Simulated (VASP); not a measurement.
# Zr2AlC (P6_3/mmc) in VASP: notebook, part 2 of 2

VASP 6.6.1. The steps go on from the part before.

## 3. Single point, r2SCAN

File POSCAR:

```
Zr2AlC
1.0
    3.3185047757      0.0000000000      0.0000000000
   -1.6592523879      2.8739094384      0.0000000000
    0.0000000000      0.0000000000     14.5929634324
Zr Al C
4 2 2
Direct
    0.3333333333      0.6666666667      0.0866243440
    0.6666666667      0.3333333333      0.5866243440
    0.6666666667      0.3333333333      0.9133756560
    0.3333333333      0.6666666667      0.4133756560
    0.3333333333      0.6666666667      0.7500000000
    0.6666666667      0.3333333333      0.2500000000
    0.0000000000      0.0000000000      0.0000000000
    0.0000000000      0.0000000000      0.5000000000
```

File INCAR.step1:

```
SYSTEM = Zr2AlC
PREC     = Accurate       ! precision mode
ENCUT    = 520            ! plane-wave cutoff, eV
ISMEAR   = 0              ! smearing method
SIGMA    = 0.1            ! smearing width, eV
LREAL    = .FALSE.        ! projectors in reciprocal space
LASPH    = .TRUE.         ! aspherical terms in the spheres
NELM     = 100            ! most SCF steps
NBANDS   = 41             ! bands
GGA      = PE             ! functional
ALGO     = Normal         ! electronic algorithm
EDIFF    = 1E-4           ! SCF threshold, eV
LWAVE    = .TRUE.         ! write WAVECAR
LCHARG   = .FALSE.        ! write CHGCAR
```

File INCAR.step2:

```
SYSTEM = Zr2AlC
PREC     = Accurate       ! precision mode
ENCUT    = 520            ! plane-wave cutoff, eV
EDIFF    = 1E-7           ! SCF threshold, eV
ISMEAR   = 0              ! smearing method
SIGMA    = 0.1            ! smearing width, eV
LREAL    = .FALSE.        ! projectors in reciprocal space
LASPH    = .TRUE.         ! aspherical terms in the spheres
NELM     = 100            ! most SCF steps
ALGO     = Normal         ! electronic algorithm
ISIF     = 2              ! what is computed and relaxed
LWAVE    = .FALSE.        ! write WAVECAR
LCHARG   = .TRUE.         ! write CHGCAR
METAGGA  = R2SCAN         ! meta-GGA
LMIXTAU  = .TRUE.       
LELF     = .TRUE.         ! ELF
LVHAR    = .TRUE.       
NBANDS   = 41             ! bands
ISTART   = 1
```

File KPOINTS:

```
regular mesh
0
G
  12 12 4
  0 0 0
```

Potentials or basis: VASP PAW PBE potentials, release 64 (Zr_sv, Al, C).

The run is started by

```
$ cat potpaw_PBE.64/Zr_sv/POTCAR potpaw_PBE.64/Al/POTCAR potpaw_PBE.64/C/POTCAR > POTCAR
$ cp INCAR.step1 INCAR
$ mpirun -np 1 vasp_std > vasp.out
$ cp INCAR.step2 INCAR
$ mpirun -np 1 vasp_std > vasp.out
```

OUTCAR:

```text
SYSTEM = Zr2AlC
   PREC = Accurate
   ENCUT = 520
   EDIFF = 1E-7
   ISMEAR = 0
   LREAL = .FALSE.
   LASPH = .TRUE.
   NELM = 100
   ISIF = 2
   METAGGA = R2SCAN
   ISTART = 1

 ion  position               nearest neighbor table
   1  0.333  0.667  0.087-   7 2.30   7 2.30   7 2.30   6 3.06   6 3.06   6 3.06   3 3.17   3 3.17
                             3 3.17
   2  0.667  0.333  0.587-   8 2.30   8 2.30   8 2.30   5 3.06   5 3.06   5 3.06   4 3.17   4 3.17
                             4 3.17
   3  0.667  0.333  0.913-   7 2.30   7 2.30   7 2.30   5 3.06   5 3.06   5 3.06   1 3.17   1 3.17
                             1 3.17
   4  0.333  0.667  0.413-   8 2.30   8 2.30   8 2.30   6 3.06   6 3.06   6 3.06   2 3.17   2 3.17
                             2 3.17
   5  0.333  0.667  0.750-   2 3.06   3 3.06   2 3.06   3 3.06   2 3.06   3 3.06
   6  0.667  0.333  0.250-   1 3.06   4 3.06   1 3.06   4 3.06   1 3.06   4 3.06
   7  0.000  0.000  0.000-   1 2.30   3 2.30   3 2.30   1 2.30   3 2.30   1 2.30
   8  0.000  0.000  0.500-   2 2.30   4 2.30   2 2.30   4 2.30   2 2.30   4 2.30

  LATTYP: Found a hexagonal cell.
 ALAT       =     3.3185047757
 C/A-ratio  =     4.3974513881

  Lattice vectors:

 A1 = (   3.3185047757,   0.0000000000,   0.0000000000)
 A2 = (  -1.6592523879,   2.8739094384,   0.0000000000)
 A3 = (   0.0000000000,   0.0000000000,  14.5929634324)

Analysis of symmetry for initial positions (statically):
=====================================================================
 Subroutine PRICEL returns:
 Original cell was already a primitive cell.

 Routine SETGRP: Setting up the symmetry group for a
 hexagonal supercell.

 Subroutine GETGRP returns: Found 24 space group operations
 (whereof 12 operations were pure point group operations)
 out of a pool of 24 trial point group operations.

The static configuration has the point symmetry D_3d.
 The point group associated with its full space group is D_6h.

Analysis of symmetry for dynamics (positions and initial velocities):
=====================================================================
 Subroutine PRICEL returns:
 Original cell was already a primitive cell.

 Routine SETGRP: Setting up the symmetry group for a
 hexagonal supercell.

 Subroutine GETGRP returns: Found 24 space group operations
 (whereof 12 operations were pure point group operations)
 out of a pool of 24 trial point group operations.

The dynamic configuration has the point symmetry D_3d.
 The point group associated with its full space group is D_6h.

 Subroutine INISYM returns: Found 24 space group operations
 (whereof 12 operations are pure point group operations),
 and found     1 'primitive' translations

----------------------------------------------------------------------------------------

                                     Primitive cell

  volume of cell :     139.1743

  direct lattice vectors                    reciprocal lattice vectors
     3.318504776  0.000000000  0.000000000     0.301340534  0.173979038  0.000000000
    -1.659252388  2.873909438  0.000000000     0.000000000  0.347958076  0.000000000
     0.000000000  0.000000000 14.592963432     0.000000000  0.000000000  0.068526177

  length of vectors
[... 55 lines left out ...]
  0.333333 -0.000000  0.000000      6.000000
  0.416667 -0.000000  0.000000      6.000000
[... 16 lines left out ...]
  0.250000 -0.000000  0.250000     12.000000
  0.333333 -0.000000  0.250000     12.000000
 [... further k-points ...]
   k-points           NKPTS =     57   k-points in BZ     NKDIM =     57   number of bands    NBANDS=     41
   number of dos      NEDOS =    301   number of ions     NIONS =      8
   total plane-waves  NPLWV =  87808
   dimension x,y,z NGX =    28 NGY =   28 NGZ =  112
   dimension x,y,z NGXF=    56 NGYF=   56 NGZF=  224
   ions per type =               4   2   2
   NGX,Y,Z   is equivalent  to a cutoff of  14.03, 14.03, 12.76 a.u.
   NGXF,Y,Z  is equivalent  to a cutoff of  28.05, 28.05, 25.52 a.u.
 SYSTEM =  Zr2AlC
   PREC   = accura    normal or accurate (medium, high low for compatibility)
   ISTART =      1    job   : 0-new  1-cont  2-samecut
   ICHARG =      0    charge: 1-file 2-atom 10-const
   ISPIN  =      1    spin polarized calculation?
   LNONCOLLINEAR =      F non collinear calculations
   LSORBIT =      F    spin-orbit coupling
   LASPH  =      T    aspherical Exc in radial PAW
   ENCUT  =  520.0 eV  38.22 Ry    6.18 a.u.   6.17  6.17 27.13*2*pi/ulx,y,z
   NELM   =    100;   NELMIN=  2; NELMDL=  0     # of ELM steps
   EDIFF  = 0.1E-06   stopping-criterion for ELM
   LREAL  =      F    real-space projection
   EDIFFG = 0.1E-05   stopping-criterion for IOM
   NSW    =      0    number of steps for IOM
   IBRION =     -1    ionic relax: 0-MD 1-quasi-New 2-CG
   NFREE  =      0    steps in history (QN), initial steepest desc. (CG)
   ISIF   =      2    stress and relaxation
   ISYM   =      2    0-nonsym 1-usesym 2-fastsym
   POTIM  = 0.5000    time-step for ionic-motion
   TEBEG  =    0.0;   TEEND  =   0.0 temperature during run
   PSTRESS=    0.0 pullay stress
   NELECT =      62.0000    total number of electrons
   NUPDOWN=      -1.0000    fix difference up-down
   EMIN   =  10.00;   EMAX   =-10.00  energy-range for DOS
   EFERMI =   0.00;   METHOD = LEGACY
   ISMEAR =     0;   SIGMA  =   0.10  broadening in eV -4-tet -1-fermi 0-gaus
   EFERMI_NEDOS =   21; number of points for ismear=-14 and -15
   IALGO  =     38    algorithm
   IMIX   =      4    mixing-type and parameters
     AMIX     =   0.40;   BMIX     =  1.00
     AMIX_MAG =   1.60;   BMIX_MAG =  1.00
  volume/ion in A,a.u.               =      17.40       117.40
  Fermi-wavevector in a.u.,A,eV,Ry     =   1.250314  2.362751 21.269781  1.563285
  Thomas-Fermi vector in A             =   2.384314
   LORBIT       =      0    0 simple, 1 ext, 2 COOP (PROOUT), +10 PAW based schemes
   METAGGA = R2SCAN    functional components
   LHFCALC =     F    Hartree Fock is set to
   AEXX    =    0.0000 exact exchange contribution
   IVDW    =     0    specifies the selected vdW correction
   LEPSILON=     F    determine dielectric tensor
   LRPA    =     F    only Hartree local field effects (RPA)
 non-spin polarized calculation
 Gauss-broadening in eV      SIGMA  =   0.10
  energy-cutoff  :      520.00
  volume of cell :      139.17
 maximum number of plane-waves:      3786
 NGX is ok and might be reduce to    28
   NGX = 13   NGY = 13   NGZ = 55

 number of electron      61.9999999 magnetization

 Free energy of the ion-electron system (eV)
  ---------------------------------------------------
  ext. energy  EPLUGINS =         0.00000000
  ---------------------------------------------------
  free energy    TOTEN  =      -130.37293695 eV

  energy without entropy =     -130.35801830  energy(sigma->0) =     -130.36547762

 E-fermi :   8.0500     XC(G=0): -11.7595

 val. band max:        8.0478450482   @ k =   0.2500   0.0833   0.0000
 cond. band min:       8.0705903092   @ k =   0.2500   0.0833   0.2500
 fundamental gap:      0.0227452610
 Fermi energy:         8.0499822311

 k-point     1 :       0.0000    0.0000    0.0000
  band No.  band energies     occupation
      1     -42.0012      2.00000
      2     -42.0011      2.00000
      3     -41.9090      2.00000
      4     -41.9088      2.00000
      5     -19.7807      2.00000
      6     -19.7734      2.00000
[... 1045 lines left out ...]
     40      12.0986      0.00000
     41      12.2121      0.00000

 [... further k-points ...]

------------------------ aborting loop because EDIFF is reached ----------------------------------------

  FORCE on cell =-STRESS in cart. coord.  units (eV):
  Direction    XX          YY          ZZ          XY          YZ          ZX
  --------------------------------------------------------------------------------------
  -------------------------------------------------------------------------------------
  Total        0.0310330      0.0310330      0.0205598     -0.0000000      0.0000000      0.0000000
  in kB        0.3572527      0.3572527      0.2366854     -0.0000000      0.0000000      0.0000000
  external PRESSURE =       0.3170636 kB  Pullay stress =       0.0000000 kB

 VOLUME and BASIS-vectors are now :
 -----------------------------------------------------------------------------
  energy-cutoff  :      520.00
  volume of cell :      139.17
      direct lattice vectors                 reciprocal lattice vectors
     3.318504776  0.000000000  0.000000000     0.301340534  0.173979038  0.000000000
    -1.659252388  2.873909438  0.000000000     0.000000000  0.347958076  0.000000000
     0.000000000  0.000000000 14.592963432     0.000000000  0.000000000  0.068526177

 POSITION                                       TOTAL-FORCE (eV/Angst)
 -----------------------------------------------------------------------------------
     -0.00000      1.91594      1.26411         0.000000     -0.000000      0.024459
      1.65925      0.95797      8.56059        -0.000000      0.000000      0.024459
      1.65925      0.95797     13.32886        -0.000000      0.000000     -0.024459
     -0.00000      1.91594      6.03238         0.000000     -0.000000     -0.024459
     -0.00000      1.91594     10.94472        -0.000000      0.000000      0.000000
      1.65925      0.95797      3.64824         0.000000     -0.000000      0.000000
      0.00000      0.00000      0.00000         0.000000      0.000000      0.000000
      0.00000      0.00000      7.29648         0.000000      0.000000      0.000000
 -----------------------------------------------------------------------------------
    total drift:                               -0.000000      0.000000     -0.000000

  FREE ENERGIE OF THE ION-ELECTRON SYSTEM (eV)
  ---------------------------------------------------
  free  energy   TOTEN  =      -130.3729369474 eV

  energy  without entropy=     -130.3580182950  energy(sigma->0) =     -130.36547762
```

Wall time 19 min (1 thread of Intel Xeon Platinum 8559C (Emerald Rapids), shared host); peak memory 0.49 GiB.

Results:

* Free energy: -130.3729 eV
* Pressure: 0.0 GPa
* Largest force: 0.024 eV/Å
* Band gap on the k mesh: zero (bands 31 and 32 overlap by 2.29 eV)

Forces on the atoms (eV/Å):
```
Zr   0.000  0.000  0.024
Zr   0.000  0.000  0.024
Zr   0.000  0.000 -0.024
Zr   0.000  0.000 -0.024
Al   0.000  0.000  0.000
Al   0.000  0.000  0.000
C    0.000  0.000  0.000
C    0.000  0.000  0.000
```

Levels at points of the mesh, in eV from the Fermi level:
```tsv
k point	band 30	band 31	band 32	band 33	band 34	band 35
(0.00, 0.00, 0.00)	1.10	1.42	1.42	1.47	1.47	2.74
(0.50, 0.00, 0.00)	-1.36	-0.65	-0.56	2.25	2.87	3.05
(0.00, 0.00, 0.50)	0.82	1.44	1.44	1.44	1.44	2.81
(0.50, 0.00, 0.50)	-1.37	-0.60	-0.60	2.65	2.65	3.13
```

Caveat: the PAW data sets were made with another functional, which shifts forces and pressure a little.
